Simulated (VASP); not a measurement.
# ZnPt3 (Pm-3m) in VASP: a series of runs

ZnPt3 is run at these levels: PBEsol; tasks: single point.

All numbers are computed with VASP 6.6.1; they aren't measurements. Logs are shortened: lines on timing, memory, paths and dates and some standing lists are left out, and cuts for length are marked.

## Step 1: The cell of the first run

It takes space group Pm-3m (No. 221, cubic). Conventional cell: a = 3.893 Å, b = 3.893 Å, c = 3.893 Å, α = 90.00°, β = 90.00°, γ = 90.00°. Within 3.6 Å of Zn (site symmetry m-3m) lie 12 Pt at 2.75 Å. Pt (site symmetry 4/mmm) has 4 Zn at 2.75 Å and 8 Pt at 2.75 Å within 3.6 Å.

## Step 2: Single point, PBEsol

INCAR reads:

```
SYSTEM = ZnPt3
PREC = Accurate ; ENCUT = 520
EDIFF = 1E-7 ; ISMEAR = -1
SIGMA = 0.1 ; LREAL = .False.
LASPH = .True. ; NELM = 60
ALGO = Normal ; ISIF = 2
LWAVE = .False. ; LCHARG = .False.
GGA = PS ; NBANDS = 29
```

KPOINTS reads:

```
regular mesh
0
Gamma
  6 6 6
  0 0 0
```

POSCAR reads:

```
ZnPt3
1.0
    3.8930000000      0.0000000000      0.0000000000
    0.0000000000      3.8930000000      0.0000000000
    0.0000000000      0.0000000000      3.8930000000
Zn Pt
1 3
Direct
    0.0000000000      0.0000000000      0.0000000000
    0.0000000000      0.5000000000      0.5000000000
    0.5000000000      0.0000000000      0.5000000000
    0.5000000000      0.5000000000      0.0000000000
```

Potentials or basis: VASP PAW PBE potentials, release 64 (Zn, Pt).

Command:

```bash
cat potpaw_PBE.64/Zn/POTCAR potpaw_PBE.64/Pt/POTCAR > POTCAR
mpirun -np 1 vasp_std > vasp.out
```

OUTCAR:

```text
SYSTEM = ZnPt3
   PREC = Accurate
   ENCUT = 520
   EDIFF = 1E-7
   ISMEAR = -1
   LREAL = .False.
   LASPH = .True.
   NELM = 60
   ISIF = 2
   GGA = PS

 ion  position               nearest neighbor table
   1  0.000  0.000  0.000-   2 2.75   3 2.75   4 2.75   2 2.75   3 2.75   2 2.75   4 2.75   2 2.75
                             3 2.75   4 2.75   3 2.75   4 2.75
   2  0.000  0.500  0.500-   1 2.75   3 2.75   4 2.75   1 2.75   4 2.75   1 2.75   3 2.75   1 2.75
                             3 2.75   4 2.75   4 2.75   3 2.75
   3  0.500  0.000  0.500-   1 2.75   2 2.75   4 2.75   1 2.75   4 2.75   2 2.75   4 2.75   4 2.75
                             1 2.75   2 2.75   1 2.75   2 2.75
   4  0.500  0.500  0.000-   1 2.75   2 2.75   3 2.75   2 2.75   3 2.75   1 2.75   3 2.75   3 2.75
                             1 2.75   2 2.75   2 2.75   1 2.75

  LATTYP: Found a simple cubic cell.
 ALAT       =     3.8930000000

  Lattice vectors:

 A1 = (   3.8930000000,   0.0000000000,   0.0000000000)
 A2 = (   0.0000000000,   3.8930000000,   0.0000000000)
 A3 = (   0.0000000000,   0.0000000000,   3.8930000000)

Analysis of symmetry for initial positions (statically):
=====================================================================
 Subroutine PRICEL returns:
 Original cell was already a primitive cell.

 Routine SETGRP: Setting up the symmetry group for a
 simple cubic supercell.

 Subroutine GETGRP returns: Found 48 space group operations
 (whereof 48 operations were pure point group operations)
 out of a pool of 48 trial point group operations.

The static configuration has the point symmetry O_h .

Analysis of symmetry for dynamics (positions and initial velocities):
=====================================================================
 Subroutine PRICEL returns:
 Original cell was already a primitive cell.

 Routine SETGRP: Setting up the symmetry group for a
 simple cubic supercell.

 Subroutine GETGRP returns: Found 48 space group operations
 (whereof 48 operations were pure point group operations)
 out of a pool of 48 trial point group operations.

The dynamic configuration has the point symmetry O_h .

 Subroutine INISYM returns: Found 48 space group operations
 (whereof 48 operations are pure point group operations),
 and found     1 'primitive' translations

----------------------------------------------------------------------------------------

                                     Primitive cell

  volume of cell :      59.0002

  direct lattice vectors                    reciprocal lattice vectors
     3.893000000  0.000000000  0.000000000     0.256871307  0.000000000  0.000000000
     0.000000000  3.893000000  0.000000000     0.000000000  0.256871307  0.000000000
     0.000000000  0.000000000  3.893000000     0.000000000  0.000000000  0.256871307

  length of vectors
     3.893000000  3.893000000  3.893000000     0.256871307  0.256871307  0.256871307

  position of ions in fractional coordinates (direct lattice)
     0.000000000  0.000000000  0.000000000
     0.000000000  0.500000000  0.500000000
     0.500000000  0.000000000  0.500000000
     0.500000000  0.500000000  0.000000000

  ion indices of the primitive-cell ions
   primitive index   ion index
                 1           1
                 2           2
                 3           3
                 4           4

----------------------------------------------------------------------------------------

 KPOINTS: regular mesh

Automatic generation of k-mesh.
 Grid dimensions read from file:
 generate k-points for:    6    6    6

 Generating k-lattice:

  Cartesian coordinates                     Fractional coordinates (reciprocal lattice)
     0.042811885  0.000000000  0.000000000     0.166666667  0.000000000  0.000000000
     0.000000000  0.042811885  0.000000000     0.000000000  0.166666667  0.000000000
     0.000000000  0.000000000  0.042811885     0.000000000  0.000000000  0.166666667

  Length of vectors
     0.042811885  0.042811885  0.042811885

  Shift w.r.t. Gamma in fractional coordinates (k-lattice)
     0.000000000  0.000000000  0.000000000

 Subroutine IBZKPT returns following result:
 ===========================================

 Found     20 irreducible k-points:

 Following reciprocal coordinates:
            Coordinates               Weight
  0.000000  0.000000  0.000000      1.000000
  0.166667  0.000000  0.000000      6.000000
  0.333333  0.000000  0.000000      6.000000
  0.500000  0.000000  0.000000      3.000000
  0.166667  0.166667  0.000000     12.000000
  0.333333  0.166667  0.000000     24.000000
[... 12 lines left out ...]
  0.500000  0.500000  0.333333      6.000000
  0.500000  0.500000  0.500000      1.000000
   k-points           NKPTS =     20   k-points in BZ     NKDIM =     20   number of bands    NBANDS=     29
   number of dos      NEDOS =    301   number of ions     NIONS =      4
   total plane-waves  NPLWV =  27000
   dimension x,y,z NGX =    30 NGY =   30 NGZ =   30
   dimension x,y,z NGXF=    60 NGYF=   60 NGZF=   60
   ions per type =               1   3
   NGX,Y,Z   is equivalent  to a cutoff of  12.81, 12.81, 12.81 a.u.
   NGXF,Y,Z  is equivalent  to a cutoff of  25.62, 25.62, 25.62 a.u.
 SYSTEM =  ZnPt3
   PREC   = accura    normal or accurate (medium, high low for compatibility)
   ISTART =      0    job   : 0-new  1-cont  2-samecut
   ICHARG =      2    charge: 1-file 2-atom 10-const
   ISPIN  =      1    spin polarized calculation?
   LNONCOLLINEAR =      F non collinear calculations
   LSORBIT =      F    spin-orbit coupling
   LASPH  =      T    aspherical Exc in radial PAW
   ENCUT  =  520.0 eV  38.22 Ry    6.18 a.u.   7.24  7.24  7.24*2*pi/ulx,y,z
   NELM   =     60;   NELMIN=  2; NELMDL= -5     # of ELM steps
   EDIFF  = 0.1E-06   stopping-criterion for ELM
   LREAL  =      F    real-space projection
   EDIFFG = 0.1E-05   stopping-criterion for IOM
   NSW    =      0    number of steps for IOM
   IBRION =     -1    ionic relax: 0-MD 1-quasi-New 2-CG
   NFREE  =      0    steps in history (QN), initial steepest desc. (CG)
   ISIF   =      2    stress and relaxation
   ISYM   =      2    0-nonsym 1-usesym 2-fastsym
   POTIM  = 0.5000    time-step for ionic-motion
   TEBEG  =    0.0;   TEEND  =   0.0 temperature during run
   PSTRESS=    0.0 pullay stress
   NELECT =      42.0000    total number of electrons
   NUPDOWN=      -1.0000    fix difference up-down
   EMIN   =  10.00;   EMAX   =-10.00  energy-range for DOS
   EFERMI =   0.00;   METHOD = LEGACY
   ISMEAR =    -1;   SIGMA  =   0.10  broadening in eV -4-tet -1-fermi 0-gaus
   EFERMI_NEDOS =   21; number of points for ismear=-14 and -15
   IALGO  =     38    algorithm
   IMIX   =      4    mixing-type and parameters
     AMIX     =   0.40;   BMIX     =  1.00
     AMIX_MAG =   1.60;   BMIX_MAG =  1.00
  volume/ion in A,a.u.               =      14.75        99.54
  Fermi-wavevector in a.u.,A,eV,Ry     =   1.461751  2.762310 29.071803  2.136717
  Thomas-Fermi vector in A             =   2.578046
   LORBIT       =      0    0 simple, 1 ext, 2 COOP (PROOUT), +10 PAW based schemes
   GGA     = PS    functional components
   LHFCALC =     F    Hartree Fock is set to
   AEXX    =    0.0000 exact exchange contribution
   IVDW    =     0    specifies the selected vdW correction
   LEPSILON=     F    determine dielectric tensor
   LRPA    =     F    only Hartree local field effects (RPA)
 non-spin polarized calculation
  energy-cutoff  :      520.00
  volume of cell :       59.00
 maximum number of plane-waves:      1622
 NGX is ok and might be reduce to    30
   NGX = 15   NGY = 15   NGZ = 15

 number of electron      41.9999963 magnetization

 Free energy of the ion-electron system (eV)
  ---------------------------------------------------
  ext. energy  EPLUGINS =         0.00000000
  ---------------------------------------------------
  free energy    TOTEN  =       -23.79820685 eV

  energy without entropy =      -23.68600427  energy(sigma->0) =      -23.74210556

 E-fermi :   9.0312     XC(G=0): -13.3020

 val. band max:        9.0248200803   @ k =   0.1667   0.0000   0.0000
 cond. band min:       9.0318965066   @ k =   0.3333   0.1667   0.1667
 fundamental gap:      0.0070764263
 Fermi energy:         9.0312333011

 k-point     1 :       0.0000    0.0000    0.0000
  band No.  band energies     occupation
      1      -1.1512      2.00000
      2       1.6406      2.00000
      3       1.6406      2.00000
      4       1.8841      2.00000
      5       1.8842      2.00000
      6       1.8842      2.00000
[... 21 lines left out ...]
     28      18.9897      0.00000
     29      18.9897      0.00000

 k-point     2 :       0.1667    0.0000    0.0000
  band No.  band energies     occupation
      1      -0.7984      2.00000
      2       1.7283      2.00000
      3       1.7619      2.00000
      4       1.9457      2.00000
      5       1.9822      2.00000
      6       1.9822      2.00000
[... 21 lines left out ...]
     28      19.1084      0.00000
     29      19.1084      0.00000

 k-point     3 :       0.3333    0.0000    0.0000
  band No.  band energies     occupation
      1       0.1921      2.00000
      2       1.8689      2.00000
      3       1.9987      2.00000
      4       2.0800      2.00000
      5       2.2061      2.00000
      6       2.2061      2.00000
[... 21 lines left out ...]
     28      18.0545      0.00000
     29      19.0762      0.00000

 k-point     4 :       0.5000    0.0000    0.0000
  band No.  band energies     occupation
      1       1.4188      2.00000
      2       1.4964      2.00000
      3       2.1118      2.00000
      4       2.1542      2.00000
      5       2.3376      2.00000
      6       2.3376      2.00000
[... 469 lines left out ...]
     28      16.6392      0.00000
     29      23.3090      0.00000

 k-point    19 :       0.5000    0.5000    0.3333
  band No.  band energies     occupation
      1       1.6554      2.00000
      2       1.6633      2.00000
      3       1.6633      2.00000
      4       1.9072      2.00000
      5       2.4119      2.00000
      6       2.4655      2.00000
[... 21 lines left out ...]
     28      15.1789      0.00000
     29      23.5022      0.00000

 k-point    20 :       0.5000    0.5000    0.5000
  band No.  band energies     occupation
      1       1.5325      2.00000
      2       1.5325      2.00000
      3       1.5325      2.00000
      4       1.6919      2.00000
      5       2.4420      2.00000
      6       2.4420      2.00000
[... 21 lines left out ...]
     28      14.0885      0.00000
     29      24.1108      0.00000

------------------------ aborting loop because EDIFF is reached ----------------------------------------

  FORCE on cell =-STRESS in cart. coord.  units (eV):
  Direction    XX          YY          ZZ          XY          YZ          ZX
  --------------------------------------------------------------------------------------
  -------------------------------------------------------------------------------------
  Total       -1.1956310     -1.1956310     -1.1956310      0.0000000     -0.0000000      0.0000000
  in kB      -32.4679250    -32.4679250    -32.4679250      0.0000000     -0.0000000      0.0000000
  external PRESSURE =     -32.4679250 kB  Pullay stress =       0.0000000 kB

 VOLUME and BASIS-vectors are now :
 -----------------------------------------------------------------------------
  energy-cutoff  :      520.00
  volume of cell :       59.00
      direct lattice vectors                 reciprocal lattice vectors
     3.893000000  0.000000000  0.000000000     0.256871307  0.000000000  0.000000000
     0.000000000  3.893000000  0.000000000     0.000000000  0.256871307  0.000000000
     0.000000000  0.000000000  3.893000000     0.000000000  0.000000000  0.256871307

 POSITION                                       TOTAL-FORCE (eV/Angst)
 -----------------------------------------------------------------------------------
      0.00000      0.00000      0.00000         0.000000      0.000000      0.000000
      0.00000      1.94650      1.94650         0.000000      0.000000      0.000000
      1.94650      0.00000      1.94650         0.000000      0.000000      0.000000
      1.94650      1.94650      0.00000         0.000000      0.000000      0.000000
 -----------------------------------------------------------------------------------
    total drift:                                0.000000      0.000000     -0.000000

  FREE ENERGIE OF THE ION-ELECTRON SYSTEM (eV)
  ---------------------------------------------------
  free  energy   TOTEN  =       -23.7982068513 eV

  energy  without entropy=      -23.6860042675  energy(sigma->0) =      -23.74210556
```

It took 60 s on 1 thread of AMD EPYC 7R13, shared host; peak memory 0.15 GiB.

Results:

```
Free energy            : -23.7982 eV
Pressure               : -3.2 GPa
Band gap on the k mesh : zero (bands 21 and 22 overlap by 1.05 eV)
```

Caveat: the cell stands under tension; the PAW data sets were made with another functional, which shifts forces and pressure a little; spin-orbit coupling is left out, which moves the levels of the heavy elements.

[end of part 1 of 2]
